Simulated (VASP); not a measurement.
# KRb2CrF6 (Fm-3m) in VASP: notebook, part 2 of 2

VASP 6.6.1. The steps go on from the part before.

### 5 Single point, LDA

INCAR

```
ALGO = Normal
EDIFF = 1E-6
ENCUT = 520
ISIF = 2
ISMEAR = -1
LASPH = T
LCHARG = F
LREAL = F
LWAVE = F
NBANDS = 52
NELM = 80
PREC = Accurate
SIGMA = 0.1
```

KPOINTS

```
k-points
0
Gamma
  6 6 6
```

POSCAR

```
KRb2CrF6
1.0
    0.0000000000      4.4298468900      4.4298468900
    4.4298468900      0.0000000000      4.4298468900
    4.4298468900      4.4298468900      0.0000000000
F Rb K Cr
6 2 1 1
Direct
    0.7800000000      0.2200000000      0.2200000000
    0.2200000000      0.7800000000      0.2200000000
    0.2200000000      0.7800000000      0.7800000000
    0.7800000000      0.2200000000      0.7800000000
    0.2200000000      0.2200000000      0.7800000000
    0.7800000000      0.7800000000      0.2200000000
    0.2500000000      0.2500000000      0.2500000000
    0.7500000000      0.7500000000      0.7500000000
    0.5000000000      0.5000000000      0.5000000000
    0.0000000000      0.0000000000      0.0000000000
```

Potentials or basis: VASP PAW LDA potentials, release 64 (F, Rb_sv, K_sv, Cr_pv).

Started as:

```sh
cat potpaw_LDA.64/F/POTCAR potpaw_LDA.64/Rb_sv/POTCAR potpaw_LDA.64/K_sv/POTCAR potpaw_LDA.64/Cr_pv/POTCAR > POTCAR
mpirun -np 1 vasp_std > vasp.out
```

OUTCAR:

```text
EDIFF = 1E-6
   ENCUT = 520
   ISIF = 2
   ISMEAR = -1
   LASPH = T
   LREAL = F
   NELM = 80
   PREC = Accurate

 ion  position               nearest neighbor table
   1  0.780  0.220  0.220-  10 1.95   9 2.48   7 3.14   8 3.14   8 3.14   7 3.14
   2  0.220  0.780  0.220-  10 1.95   9 2.48   7 3.14   8 3.14   8 3.14   7 3.14
   3  0.220  0.780  0.780-  10 1.95   9 2.48   8 3.14   8 3.14   7 3.14   7 3.14
   4  0.780  0.220  0.780-  10 1.95   9 2.48   8 3.14   8 3.14   7 3.14   7 3.14
   5  0.220  0.220  0.780-  10 1.95   9 2.48   7 3.14   8 3.14   8 3.14   7 3.14
   6  0.780  0.780  0.220-  10 1.95   9 2.48   8 3.14   8 3.14   7 3.14   7 3.14
   7  0.250  0.250  0.250-   1 3.14   4 3.14   6 3.14   2 3.14   3 3.14   6 3.14   3 3.14   4 3.14
                             5 3.14   1 3.14   2 3.14   5 3.14  10 3.84  10 3.84  10 3.84   9 3.84
   8  0.750  0.750  0.750-   3 3.14   4 3.14   6 3.14   1 3.14   2 3.14   6 3.14   1 3.14   4 3.14
                             5 3.14   2 3.14   3 3.14   5 3.14   9 3.84  10 3.84   9 3.84  10 3.84
   9  0.500  0.500  0.500-   1 2.48   2 2.48   3 2.48   4 2.48   5 2.48   6 2.48   7 3.84   7 3.84
                             7 3.84   7 3.84   8 3.84   8 3.84   8 3.84   8 3.84
  10  0.000  0.000  0.000-   1 1.95   2 1.95   3 1.95   4 1.95   5 1.95   6 1.95   8 3.84   8 3.84
                             8 3.84   7 3.84   8 3.84   7 3.84   7 3.84   7 3.84

  LATTYP: Found a face centered cubic cell.
 ALAT       =     8.8596937800

  Lattice vectors:

 A1 = (   0.0000000000,   4.4298468900,   4.4298468900)
 A2 = (   4.4298468900,   0.0000000000,   4.4298468900)
 A3 = (   4.4298468900,   4.4298468900,   0.0000000000)

Analysis of symmetry for initial positions (statically):
=====================================================================
 Subroutine PRICEL returns:
 Original cell was already a primitive cell.

 Routine SETGRP: Setting up the symmetry group for a
 face centered cubic supercell.

 Subroutine GETGRP returns: Found 48 space group operations
 (whereof 48 operations were pure point group operations)
 out of a pool of 48 trial point group operations.

The static configuration has the point symmetry O_h .

Analysis of symmetry for dynamics (positions and initial velocities):
[... 149 lines left out ...]
 non-spin polarized calculation
  energy-cutoff  :      520.00
  volume of cell :      173.86
 maximum number of plane-waves:      4720
 NGX is ok and might be reduce to    48
   NGX = 23   NGY = 23   NGZ = 23

 number of electron      80.9999995 magnetization

 Free energy of the ion-electron system (eV)
  ---------------------------------------------------
  ext. energy  EPLUGINS =         0.00000000
  ---------------------------------------------------
  free energy    TOTEN  =       -54.30312396 eV

  energy without entropy =      -53.89268079  energy(sigma->0) =      -54.09790237

 E-fermi :   1.5581     XC(G=0):  -9.5085

 val. band max:        1.5560963036   @ k =  -0.3333   0.3333   0.1667
 cond. band min:       1.5626884283   @ k =   0.3333   0.1667   0.0000
 fundamental gap:      0.0065921248
 Fermi energy:         1.5580610628

 k-point     1 :       0.0000    0.0000    0.0000
  band No.  band energies     occupation
      1     -42.1279      2.00000
      2     -42.1279      2.00000
      3     -42.1279      2.00000
      4     -27.5716      2.00000
      5     -25.3458      2.00000
      6     -25.3056      2.00000
[... 869 lines left out ...]
     51       7.8054      0.00000
     52       7.8227      0.00000

------------------------ aborting loop because EDIFF is reached ----------------------------------------

  FORCE on cell =-STRESS in cart. coord.  units (eV):
  Direction    XX          YY          ZZ          XY          YZ          ZX
  --------------------------------------------------------------------------------------
  -------------------------------------------------------------------------------------
  Total       -6.6116178     -6.6116178     -6.6116178      0.0000000     -0.0000000      0.0000000
  in kB      -60.9287372    -60.9287372    -60.9287372      0.0000000     -0.0000000      0.0000000
  external PRESSURE =     -60.9287372 kB  Pullay stress =       0.0000000 kB

 VOLUME and BASIS-vectors are now :
 -----------------------------------------------------------------------------
  energy-cutoff  :      520.00
  volume of cell :      173.86
      direct lattice vectors                 reciprocal lattice vectors
     0.000000000  4.429846890  4.429846890    -0.112870718  0.112870718  0.112870718
     4.429846890  0.000000000  4.429846890     0.112870718 -0.112870718  0.112870718
     4.429846890  4.429846890  0.000000000     0.112870718  0.112870718 -0.112870718

 POSITION                                       TOTAL-FORCE (eV/Angst)
 -----------------------------------------------------------------------------------
      1.94913      4.42985      4.42985        -0.911669      0.000000      0.000000
      4.42985      1.94913      4.42985         0.000000     -0.911669      0.000000
      6.91056      4.42985      4.42985         0.911669      0.000000      0.000000
      4.42985      6.91056      4.42985         0.000000      0.911669      0.000000
      4.42985      4.42985      1.94913         0.000000      0.000000     -0.911669
      4.42985      4.42985      6.91056         0.000000      0.000000      0.911669
      2.21492      2.21492      2.21492         0.000000     -0.000000      0.000000
      6.64477      6.64477      6.64477         0.000000     -0.000000      0.000000
      4.42985      4.42985      4.42985         0.000000      0.000000      0.000000
      0.00000      0.00000      0.00000         0.000000      0.000000      0.000000
 -----------------------------------------------------------------------------------
    total drift:                                0.000000      0.000000     -0.000000

  FREE ENERGIE OF THE ION-ELECTRON SYSTEM (eV)
  ---------------------------------------------------
  free  energy   TOTEN  =       -54.3031239582 eV

  energy  without entropy=      -53.8926807870  energy(sigma->0) =      -54.09790237
```

OSZICAR:

```text
N       E                     dE             d eps       ncg     rms          rms(c)
DAV:   1     0.759153445896E+03    0.75915E+03   -0.42451E+04  1680   0.150E+03
DAV:   2    -0.140430867866E+01   -0.76056E+03   -0.73563E+03  1948   0.411E+02
DAV:   3    -0.590045007724E+02   -0.57600E+02   -0.56979E+02  2016   0.118E+02
DAV:   4    -0.623586191379E+02   -0.33541E+01   -0.33328E+01  2856   0.207E+01
DAV:   5    -0.624164996446E+02   -0.57881E-01   -0.57781E-01  2244   0.259E+00    0.205E+01
DAV:   6    -0.561745820519E+02    0.62419E+01   -0.47432E+01  2028   0.420E+01    0.133E+01
DAV:   7    -0.546106592362E+02    0.15639E+01   -0.92372E+00  1788   0.267E+01    0.732E+00
DAV:   8    -0.543613894039E+02    0.24927E+00   -0.77729E-01  2176   0.506E+00    0.316E+00
DAV:   9    -0.543158739644E+02    0.45515E-01   -0.22318E-01  2308   0.261E+00    0.914E-01
DAV:  10    -0.543040756612E+02    0.11798E-01   -0.85711E-02  2180   0.216E+00    0.362E-01
DAV:  11    -0.543033095910E+02    0.76607E-03   -0.92247E-03  2188   0.657E-01    0.179E-01
DAV:  12    -0.543031180226E+02    0.19157E-03   -0.10383E-03  2284   0.224E-01    0.250E-02
DAV:  13    -0.543031271465E+02   -0.91239E-05   -0.13139E-04  2160   0.609E-02    0.248E-02
DAV:  14    -0.543031244267E+02    0.27198E-05   -0.15891E-05  2368   0.232E-02    0.107E-02
DAV:  15    -0.543031239582E+02    0.46851E-06   -0.28463E-06  1684   0.116E-02
   1 F= -.54303124E+02 E0= -.54097902E+02  d E =-.410443E+00
```

It took 3.4 min on 1 thread of Oxide Virtual Turin-like, shared host; peak memory 0.3 GiB.

What came out:

```yaml
Free_energy: -54.3031 eV
Pressure: -6.1 GPa
Largest_force: 0.912 eV/Å
```

Forces in eV/Å, atoms in the order of the input:
```
F   -0.912  0.000  0.000
F    0.000 -0.912  0.000
F    0.912  0.000  0.000
F    0.000  0.912  0.000
F    0.000  0.000 -0.912
F    0.000  0.000  0.912
Rb   0.000  0.000  0.000
Rb   0.000  0.000  0.000
K    0.000  0.000  0.000
Cr   0.000  0.000  0.000
```

Caveat: an odd number of electrons without spin polarisation forces a metal; a magnetic or distorted state may lie lower; the run has no spin polarisation; semilocal functionals often make such compounds metallic where correlation or magnetic order opens a gap, which also shifts bond lengths. With open d or f shells a metallic result of LDA can be an artefact of self-interaction; +U or a hybrid may open a gap.

### 6 Summary

| level | potentials or basis | k mesh | smearing | gap on the mesh (eV) | pressure (GPa) | largest force (eV/Å) |
| --- | --- | --- | --- | --- | --- | --- |
| LDA | VASP PAW LDA potentials, release 64 (F, Rb_sv, K_sv, Cr_pv) | 4 × 4 × 4 | fermi-dirac 0.1 eV | none | -6.1 | 0.91 |
| LDA | VASP PAW LDA potentials, release 64 (F, Rb_sv, K_sv, Cr_pv) | 4 × 4 × 4 | fermi-dirac 0.01 eV | none | -6.2 | 0.93 |
| PBEsol | VASP PAW PBE potentials, release 64 (F, Rb_sv, K_sv, Cr_pv) | 4 × 4 × 4 | fermi-dirac 0.1 eV | none | -2.7 | 0.74 |
| LDA | VASP PAW LDA potentials, release 64 (F, Rb_sv, K_sv, Cr_pv) | 6 × 6 × 6 | fermi-dirac 0.1 eV | none | -6.1 | 0.91 |

Alike in all rows: task single point; no spin polarisation; cell as given; cutoff (eV) 520.

Caveats: an odd number of electrons without spin polarisation forces a metal; a magnetic or distorted state may lie lower; the run has no spin polarisation; semilocal functionals often make such compounds metallic where correlation or magnetic order opens a gap, which also shifts bond lengths; the PAW data sets were made with another functional, which shifts forces and pressure a little (some runs).

Total energies depend on the potentials used, so only differences within one code and one set of settings carry meaning.
